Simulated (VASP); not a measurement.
# KTiO2F (P4/mmm) in VASP: further runs

Runs on KTiO2F. Level: PBEsol+U. Tasks: single point.

All numbers are computed with VASP 6.6.1; they aren't measurements. Logs are shortened: lines on timing, memory, paths and dates and some standing lists are left out, and cuts for length are marked.

## 1. The cell of the first run

The structure is tetragonal, space group P4/mmm (No. 123). Conventional cell: a = 3.876 Å, b = 3.876 Å, c = 4.185 Å, α = 90.00°, β = 90.00°, γ = 90.00°. Within 3.6 Å of K (site symmetry 4/mmm) lie 4 F at 2.74 Å and 8 O at 2.85 Å and 8 Ti at 3.45 Å. Within 2.6 Å of Ti (site symmetry 4/mmm) lie 4 O at 1.94 Å and 2 F at 2.09 Å. O (site symmetry mmm) has 2 Ti at 1.94 Å within 2.6 Å. Within 2.9 Å of F (site symmetry 4/mmm) lie 2 Ti at 2.09 Å and 4 K at 2.74 Å and 8 O at 2.85 Å.

## 2. Single point, PBEsol+U

File INCAR:

```
ALGO = Normal ; EDIFF = 1E-6
ENCUT = 600 ; GGA = PS
GGA_COMPAT = False ; ISIF = 2
ISMEAR = 1 ; LASPH = True
LCHARG = True ; LDAU = True
LDAUJ = 0 0 0 0 ; LDAUL = -1 2 -1 -1
LDAUPRINT = 1 ; LDAUTYPE = 2
LDAUU = 0 4 0 0 ; LELF = True
LMAXMIX = 4 ; LREAL = False
LVHAR = True ; LWAVE = False
NBANDS = 28 ; NELM = 200
PREC = Accurate ; SIGMA = 0.05
```

File KPOINTS:

```
k-points
0
Gamma
  6 6 6
```

File POSCAR:

```
KTiO2F
1.0
    3.8755100000      0.0000000000      0.0000000000
    0.0000000000      3.8755100000      0.0000000000
    0.0000000000      0.0000000000      4.1848000000
K Ti O F
1 1 2 1
Direct
    0.0000000000      0.0000000000      0.0000000000
    0.5000000000      0.5000000000      0.5000000000
    0.5000000000      0.0000000000      0.5000000000
    0.0000000000      0.5000000000      0.5000000000
    0.5000000000      0.5000000000      0.0000000000
```

Potentials or basis: VASP PAW PBE potentials, release 64 (K_sv, Ti_sv, O, F).

Launch:

```
> cat potpaw_PBE.64/K_sv/POTCAR potpaw_PBE.64/Ti_sv/POTCAR potpaw_PBE.64/O/POTCAR potpaw_PBE.64/F/POTCAR > POTCAR
> mpirun -np 1 vasp_std > vasp.out
```

OUTCAR:

```text
EDIFF = 1E-6
   ENCUT = 600
   GGA = PS
   ISIF = 2
   ISMEAR = 1
   LASPH = True
   LREAL = False
   NELM = 200
   PREC = Accurate

 ion  position               nearest neighbor table
   1  0.000  0.000  0.000-   5 2.74   5 2.74   5 2.74   5 2.74   4 2.85   4 2.85   4 2.85   4 2.85
                             3 2.85   3 2.85   3 2.85   3 2.85
   2  0.500  0.500  0.500-   3 1.94   4 1.94   3 1.94   4 1.94   5 2.09   5 2.09
   3  0.500  0.000  0.500-   2 1.94   2 1.94   1 2.85   1 2.85   1 2.85   1 2.85
   4  0.000  0.500  0.500-   2 1.94   2 1.94   1 2.85   1 2.85   1 2.85   1 2.85
   5  0.500  0.500  0.000-   2 2.09   2 2.09   1 2.74   1 2.74   1 2.74   1 2.74

  LATTYP: Found a simple tetragonal cell.
 ALAT       =     3.8755100000
 C/A-ratio  =     1.0798062707

  Lattice vectors:

 A1 = (   3.8755100000,   0.0000000000,   0.0000000000)
 A2 = (   0.0000000000,   3.8755100000,   0.0000000000)
 A3 = (   0.0000000000,   0.0000000000,   4.1848000000)

Analysis of symmetry for initial positions (statically):
=====================================================================
 Subroutine PRICEL returns:
 Original cell was already a primitive cell.

 Routine SETGRP: Setting up the symmetry group for a
 simple tetragonal supercell.

 Subroutine GETGRP returns: Found 16 space group operations
 (whereof 16 operations were pure point group operations)
 out of a pool of 16 trial point group operations.

The static configuration has the point symmetry D_4h.

Analysis of symmetry for dynamics (positions and initial velocities):
=====================================================================
 Subroutine PRICEL returns:
 Original cell was already a primitive cell.

 Routine SETGRP: Setting up the symmetry group for a
 simple tetragonal supercell.

 Subroutine GETGRP returns: Found 16 space group operations
 (whereof 16 operations were pure point group operations)
 out of a pool of 16 trial point group operations.

The dynamic configuration has the point symmetry D_4h.

 Subroutine INISYM returns: Found 16 space group operations
 (whereof 16 operations are pure point group operations),
 and found     1 'primitive' translations

----------------------------------------------------------------------------------------

                                     Primitive cell

  volume of cell :      62.8539

  direct lattice vectors                    reciprocal lattice vectors
     3.875510000  0.000000000  0.000000000     0.258030556  0.000000000  0.000000000
     0.000000000  3.875510000  0.000000000     0.000000000  0.258030556  0.000000000
     0.000000000  0.000000000  4.184800000     0.000000000  0.000000000  0.238960046

  length of vectors
     3.875510000  3.875510000  4.184800000     0.258030556  0.258030556  0.238960046

  position of ions in fractional coordinates (direct lattice)
     0.000000000  0.000000000  0.000000000
     0.500000000  0.500000000  0.500000000
     0.500000000  0.000000000  0.500000000
     0.000000000  0.500000000  0.500000000
     0.500000000  0.500000000  0.000000000

  ion indices of the primitive-cell ions
   primitive index   ion index
                 1           1
                 2           2
                 3           3
                 4           4
                 5           5

----------------------------------------------------------------------------------------

 KPOINTS: k-points

Automatic generation of k-mesh.
 Grid dimensions read from file:
 generate k-points for:    6    6    6

 Generating k-lattice:

  Cartesian coordinates                     Fractional coordinates (reciprocal lattice)
     0.043005093  0.000000000  0.000000000     0.166666667  0.000000000  0.000000000
     0.000000000  0.043005093  0.000000000     0.000000000  0.166666667  0.000000000
     0.000000000  0.000000000  0.039826674     0.000000000  0.000000000  0.166666667

  Length of vectors
     0.043005093  0.043005093  0.039826674

  Shift w.r.t. Gamma in fractional coordinates (k-lattice)
     0.000000000  0.000000000  0.000000000

 Subroutine IBZKPT returns following result:
 ===========================================

 Found     40 irreducible k-points:

 Following reciprocal coordinates:
            Coordinates               Weight
  0.000000  0.000000  0.000000      1.000000
  0.166667  0.000000  0.000000      4.000000
  0.333333  0.000000  0.000000      4.000000
  0.500000  0.000000  0.000000      2.000000
  0.166667  0.166667  0.000000      4.000000
  0.333333  0.166667  0.000000      8.000000
[... 16 lines left out ...]
  0.333333  0.000000  0.333333      8.000000
  0.500000  0.000000  0.333333      4.000000
 [... further k-points ...]
   k-points           NKPTS =     40   k-points in BZ     NKDIM =     40   number of bands    NBANDS=     28
   number of dos      NEDOS =    301   number of ions     NIONS =      5
   total plane-waves  NPLWV =  36864
   dimension x,y,z NGX =    32 NGY =   32 NGZ =   36
   dimension x,y,z NGXF=    64 NGYF=   64 NGZF=   72
   ions per type =               1   1   2   1
   NGX,Y,Z   is equivalent  to a cutoff of  13.73, 13.73, 14.30 a.u.
   NGXF,Y,Z  is equivalent  to a cutoff of  27.45, 27.45, 28.60 a.u.
 SYSTEM =  unknown system
   PREC   = accura    normal or accurate (medium, high low for compatibility)
   ISTART =      0    job   : 0-new  1-cont  2-samecut
   ICHARG =      2    charge: 1-file 2-atom 10-const
   ISPIN  =      1    spin polarized calculation?
   LNONCOLLINEAR =      F non collinear calculations
   LSORBIT =      F    spin-orbit coupling
   LASPH  =      T    aspherical Exc in radial PAW
   ENCUT  =  600.0 eV  44.10 Ry    6.64 a.u.   7.74  7.74  8.36*2*pi/ulx,y,z
   NELM   =    200;   NELMIN=  2; NELMDL= -5     # of ELM steps
   EDIFF  = 0.1E-05   stopping-criterion for ELM
   LREAL  =      F    real-space projection
   EDIFFG = 0.1E-04   stopping-criterion for IOM
   NSW    =      0    number of steps for IOM
   IBRION =     -1    ionic relax: 0-MD 1-quasi-New 2-CG
   NFREE  =      0    steps in history (QN), initial steepest desc. (CG)
   ISIF   =      2    stress and relaxation
   ISYM   =      2    0-nonsym 1-usesym 2-fastsym
   POTIM  = 0.5000    time-step for ionic-motion
   TEBEG  =    0.0;   TEEND  =   0.0 temperature during run
   PSTRESS=    0.0 pullay stress
   NELECT =      40.0000    total number of electrons
   NUPDOWN=      -1.0000    fix difference up-down
   EMIN   =  10.00;   EMAX   =-10.00  energy-range for DOS
   EFERMI =   0.00;   METHOD = LEGACY
   ISMEAR =     1;   SIGMA  =   0.05  broadening in eV -4-tet -1-fermi 0-gaus
   EFERMI_NEDOS =   21; number of points for ismear=-14 and -15
   IALGO  =     38    algorithm
   IMIX   =      4    mixing-type and parameters
     AMIX     =   0.40;   BMIX     =  1.00
     AMIX_MAG =   1.60;   BMIX_MAG =  1.00
  volume/ion in A,a.u.               =      12.57        84.83
  Fermi-wavevector in a.u.,A,eV,Ry     =   1.408156  2.661028 26.979027  1.982903
  Thomas-Fermi vector in A             =   2.530342
   LORBIT       =      0    0 simple, 1 ext, 2 COOP (PROOUT), +10 PAW based schemes
 LDA+U is selected, type is set to LDAUTYPE =  2
   angular momentum for each species LDAUL =    -1    2   -1   -1
   U (eV)           for each species LDAUU =   0.0  4.0  0.0  0.0
   J (eV)           for each species LDAUJ =   0.0  0.0  0.0  0.0
   GGA     = PS    functional components
   LHFCALC =     F    Hartree Fock is set to
   AEXX    =    0.0000 exact exchange contribution
   IVDW    =     0    specifies the selected vdW correction
   LEPSILON=     F    determine dielectric tensor
   LRPA    =     F    only Hartree local field effects (RPA)
 non-spin polarized calculation
 Methfessel and Paxton  Order N= 1 SIGMA  =   0.05
  energy-cutoff  :      600.00
  volume of cell :       62.85
 maximum number of plane-waves:      2129
 NGX is ok and might be reduce to    32
   NGX = 15   NGY = 15   NGZ = 17

atom =   2  type =  2  l = 2

 onsite density matrix

spin component  1

  0.1429 -0.0000 -0.0000 -0.0000  0.0000
 -0.0000  0.1013 -0.0000 -0.0000  0.0000
 -0.0000 -0.0000  0.1614 -0.0000  0.0000
 -0.0000 -0.0000 -0.0000  0.1013  0.0000
  0.0000  0.0000  0.0000  0.0000  0.2846

spin component  2

  0.1429 -0.0000 -0.0000 -0.0000  0.0000
 -0.0000  0.1013 -0.0000 -0.0000  0.0000
 -0.0000 -0.0000  0.1614 -0.0000  0.0000
 -0.0000 -0.0000 -0.0000  0.1013  0.0000
  0.0000  0.0000  0.0000  0.0000  0.2846

 occupancies and eigenvectors

  o =  0.1013  v =  0.0000  0.9839 -0.0000  0.1785 -0.0000  0.0000  0.0000  0.0000  0.0000  0.0000      0.0000  0.0000  0.0000  0.0000  0.0000  0.0000  0.0000  0.0000  0.0000  0.0000
  o =  0.1013  v =  0.0000  0.0000  0.0000  0.0000  0.0000  0.0000  0.9839 -0.0000  0.1785 -0.0000      0.0000  0.0000  0.0000  0.0000  0.0000  0.0000  0.0000  0.0000  0.0000  0.0000
  o =  0.1013  v =  0.0000  0.1785 -0.0000 -0.9839 -0.0000  0.0000  0.0000  0.0000  0.0000  0.0000      0.0000  0.0000  0.0000  0.0000  0.0000  0.0000  0.0000  0.0000  0.0000  0.0000
  o =  0.1013  v =  0.0000  0.0000  0.0000  0.0000  0.0000  0.0000  0.1785 -0.0000 -0.9839 -0.0000      0.0000  0.0000  0.0000  0.0000  0.0000  0.0000  0.0000  0.0000  0.0000  0.0000
  o =  0.1429  v =  1.0000  0.0000  0.0000  0.0000  0.0000  0.0000  0.0000  0.0000  0.0000  0.0000      0.0000  0.0000  0.0000  0.0000  0.0000  0.0000  0.0000  0.0000  0.0000  0.0000
  o =  0.1429  v =  0.0000  0.0000  0.0000  0.0000  0.0000  1.0000  0.0000  0.0000  0.0000  0.0000      0.0000  0.0000  0.0000  0.0000  0.0000  0.0000  0.0000  0.0000  0.0000  0.0000
  o =  0.1614  v =  0.0000  0.0000  0.0000  0.0000  0.0000  0.0000  0.0000  1.0000 -0.0000 -0.0000      0.0000  0.0000  0.0000  0.0000  0.0000  0.0000  0.0000  0.0000  0.0000  0.0000
  o =  0.1614  v =  0.0000  0.0000  1.0000 -0.0000 -0.0000  0.0000  0.0000  0.0000  0.0000  0.0000      0.0000  0.0000  0.0000  0.0000  0.0000  0.0000  0.0000  0.0000  0.0000  0.0000
  o =  0.2846  v =  0.0000  0.0000  0.0000  0.0000  0.0000  0.0000 -0.0000 -0.0000 -0.0000 -1.0000      0.0000  0.0000  0.0000  0.0000  0.0000  0.0000  0.0000  0.0000  0.0000  0.0000
  o =  0.2846  v =  0.0000 -0.0000 -0.0000 -0.0000 -1.0000  0.0000  0.0000  0.0000  0.0000  0.0000      0.0000  0.0000  0.0000  0.0000  0.0000  0.0000  0.0000  0.0000  0.0000  0.0000

 number of electron      39.9999996 magnetization

 Free energy of the ion-electron system (eV)
  ---------------------------------------------------
  ext. energy  EPLUGINS =         0.00000000
  ---------------------------------------------------
  free energy    TOTEN  =       -33.41521017 eV

  energy without entropy =      -33.41529887  energy(sigma->0) =      -33.41523974

 E-fermi :   3.2191     XC(G=0): -10.7787

 val. band max:        3.1871615445   @ k =   0.5000   0.5000   0.5000
 cond. band min:       4.5287117895   @ k =   0.0000   0.0000   0.0000
 fundamental gap:      1.3415502450
 Fermi energy:         3.2190865388

 k-point     1 :       0.0000    0.0000    0.0000
  band No.  band energies     occupation
      1     -55.3253      2.00000
      2     -31.8387      2.00000
      3     -31.4792      2.00000
      4     -31.4792      2.00000
      5     -25.0314      2.00000
      6     -20.7946      2.00000
[... 20 lines left out ...]
     27       9.9168      0.00000
     28      10.6243      0.00000

 k-point     2 :       0.1667    0.0000    0.0000
  band No.  band energies     occupation
      1     -55.3249      2.00000
      2     -31.8381      2.00000
      3     -31.4948      2.00000
      4     -31.4786      2.00000
      5     -25.0201      2.00000
      6     -20.8049      2.00000
[... 20 lines left out ...]
     27      10.2570      0.00000
     28      10.9984      0.00000

 k-point     3 :       0.3333    0.0000    0.0000
  band No.  band energies     occupation
      1     -55.3242      2.00000
      2     -31.8368      2.00000
      3     -31.5256      2.00000
      4     -31.4774      2.00000
      5     -24.9974      2.00000
      6     -20.8259      2.00000
[... 616 lines left out ...]
      3     -31.5246      2.00000
      4     -31.4767      2.00000
      5     -24.9887      2.00000
      6     -20.6494      2.00000
[... 20 lines left out ...]
     27      11.7678      0.00000
     28      12.5472      0.00000

 k-point    24 :       0.5000    0.0000    0.3333
  band No.  band energies     occupation
      1     -55.3233      2.00000
      2     -31.8757      2.00000
      3     -31.5398      2.00000
      4     -31.4761      2.00000
      5     -24.9791      2.00000
      6     -20.6594      2.00000
[... 20 lines left out ...]
     27      12.1679      0.00000
     28      13.2038      0.00000

 [... further k-points ...]
[... 5 lines left out ...]
  --------------------------------------------------------------------------------------
  -------------------------------------------------------------------------------------
  Total       -0.4228231     -0.4228231     -0.9931139      0.0000000      0.0000000      0.0000000
  in kB      -10.7779668    -10.7779668    -25.3149581      0.0000000      0.0000000      0.0000000
  external PRESSURE =     -15.6236306 kB  Pullay stress =       0.0000000 kB

 VOLUME and BASIS-vectors are now :
 -----------------------------------------------------------------------------
  energy-cutoff  :      600.00
  volume of cell :       62.85
      direct lattice vectors                 reciprocal lattice vectors
     3.875510000  0.000000000  0.000000000     0.258030556  0.000000000  0.000000000
     0.000000000  3.875510000  0.000000000     0.000000000  0.258030556  0.000000000
     0.000000000  0.000000000  4.184800000     0.000000000  0.000000000  0.238960046

 POSITION                                       TOTAL-FORCE (eV/Angst)
 -----------------------------------------------------------------------------------
      0.00000      0.00000      0.00000         0.000000      0.000000      0.000000
      1.93775      1.93775      2.09240         0.000000      0.000000      0.000000
      1.93775      0.00000      2.09240         0.000000      0.000000      0.000000
      0.00000      1.93775      2.09240         0.000000      0.000000      0.000000
      1.93775      1.93775      0.00000         0.000000      0.000000      0.000000
 -----------------------------------------------------------------------------------
    total drift:                                0.000000     -0.000000     -0.000000

  FREE ENERGIE OF THE ION-ELECTRON SYSTEM (eV)
  ---------------------------------------------------
  free  energy   TOTEN  =       -33.4152101712 eV

  energy  without entropy=      -33.4152988736  energy(sigma->0) =      -33.41523974
```

Run time: 56 s. Hardware: 1 thread of Intel Xeon Platinum 8488C (Sapphire Rapids), shared host; peak memory 0.24 GiB.

What came out:

- Free energy: -33.4152 eV
- Pressure: -1.6 GPa
- Band gap on the k mesh: 1.34 eV (least direct gap 2.17 eV)

Levels at points of the mesh, in eV from the valence-band top:
```csv
k point,band 16,band 17,band 18,band 19,band 20,band 21,band 22,band 23,band 24,band 25
"(0.00, 0.00, 0.00)",-2.68,-1.94,-1.47,-0.83,-0.83,1.34,1.34,1.55,2.26,3.38
"(0.50, 0.00, 0.00)",-2.80,-2.51,-2.12,-2.06,-1.98,1.44,2.50,3.29,3.44,5.13
"(0.50, 0.50, 0.00)",-4.89,-4.57,-3.09,-3.09,-0.03,2.88,3.30,3.30,4.01,7.65
"(0.00, 0.00, 0.50)",-3.00,-2.92,-1.86,-0.92,-0.92,1.61,2.02,2.02,3.39,4.03
"(0.50, 0.00, 0.50)",-2.72,-2.28,-2.26,-2.00,-1.72,2.03,3.44,3.45,3.84,5.82
"(0.50, 0.50, 0.50)",-4.88,-4.04,-2.12,-2.12,0.00,3.49,3.49,4.09,5.06,7.14
```

Eigenvalues of the final occupation matrices:
```
    site  spin  trace               eigenvalues
site 2 d     1   0.79  0.10 0.10 0.14 0.16 0.28
site 2 d     2   0.79  0.10 0.10 0.14 0.16 0.28
```

Caveat: the PAW data sets were made with another functional, which shifts forces and pressure a little.

## 3. Single point, PBEsol+U

File INCAR:

```
SYSTEM = KTiO2F
ALGO = Normal ; EDIFF = 1E-6
ENCUT = 600 ; GGA = PS
GGA_COMPAT = .False. ; ISIF = 2
ISMEAR = 1 ; LASPH = .True.
LCHARG = .True. ; LDAU = .True.
LDAUJ = 0 0 0 0 ; LDAUL = -1 2 -1 -1
LDAUPRINT = 1 ; LDAUTYPE = 2
LDAUU = 0 6 0 0 ; LELF = .True.
LMAXMIX = 4 ; LREAL = .False.
LVHAR = .True. ; LWAVE = .False.
NBANDS = 28 ; NELM = 200
PREC = Accurate ; SIGMA = 0.05
```

File KPOINTS:

```
k-points
0
Gamma
  6 6 6
  0 0 0
```

POSCAR is that of step 2.

Potentials or basis: VASP PAW PBE potentials, release 64 (K_sv, Ti_sv, O, F).

Launch:

```
> cat potpaw_PBE.64/K_sv/POTCAR potpaw_PBE.64/Ti_sv/POTCAR potpaw_PBE.64/O/POTCAR potpaw_PBE.64/F/POTCAR > POTCAR
> mpirun -np 1 vasp_std > vasp.out
```

Wall time 72 s (1 thread of Intel Xeon Platinum 8488C (Sapphire Rapids), shared host); peak memory 0.24 GiB.

The run converged. Its results:

| Property | Result |
| --- | --- |
| Free energy | -32.1565 eV |
| Pressure | 0.1 GPa |
| Band gap on the k mesh | 1.61 eV (least direct gap 2.46 eV) |

Stress tensor (GPa, compression positive):
```
 0.89  0.00  0.00
 0.00  0.89  0.00
 0.00  0.00 -1.56
```

Levels at points of the mesh, in eV from the valence-band top:
| k point | band 16 | band 17 | band 18 | band 19 | band 20 | band 21 | band 22 | band 23 | band 24 | band 25 |
| --- | --- | --- | --- | --- | --- | --- | --- | --- | --- | --- |
| (0.00, 0.00, 0.00) | -2.75 | -1.96 | -1.48 | -0.85 | -0.85 | 1.61 | 1.61 | 1.78 | 2.40 | 3.30 |
| (0.50, 0.00, 0.00) | -2.75 | -2.46 | -2.21 | -2.08 | -2.00 | 1.71 | 2.64 | 3.52 | 3.63 | 5.03 |
| (0.50, 0.50, 0.00) | -4.91 | -4.54 | -3.04 | -3.04 | -0.03 | 2.98 | 3.53 | 3.53 | 4.21 | 7.57 |
| (0.00, 0.00, 0.50) | -3.07 | -2.95 | -1.87 | -0.95 | -0.95 | 1.83 | 2.29 | 2.29 | 3.31 | 4.17 |
| (0.50, 0.00, 0.50) | -2.68 | -2.37 | -2.25 | -2.02 | -1.74 | 2.29 | 3.63 | 3.68 | 3.90 | 5.78 |
| (0.50, 0.50, 0.50) | -4.90 | -4.00 | -2.11 | -2.11 | 0.00 | 3.73 | 3.73 | 4.29 | 5.15 | 7.05 |

Eigenvalues of the final occupation matrices:
```
    site  spin  trace               eigenvalues
site 2 d     1   0.75  0.09 0.09 0.13 0.15 0.28
site 2 d     2   0.75  0.09 0.09 0.13 0.15 0.28
```

Caveat: the PAW data sets were made with another functional, which shifts forces and pressure a little. A k mesh can miss the band edges.
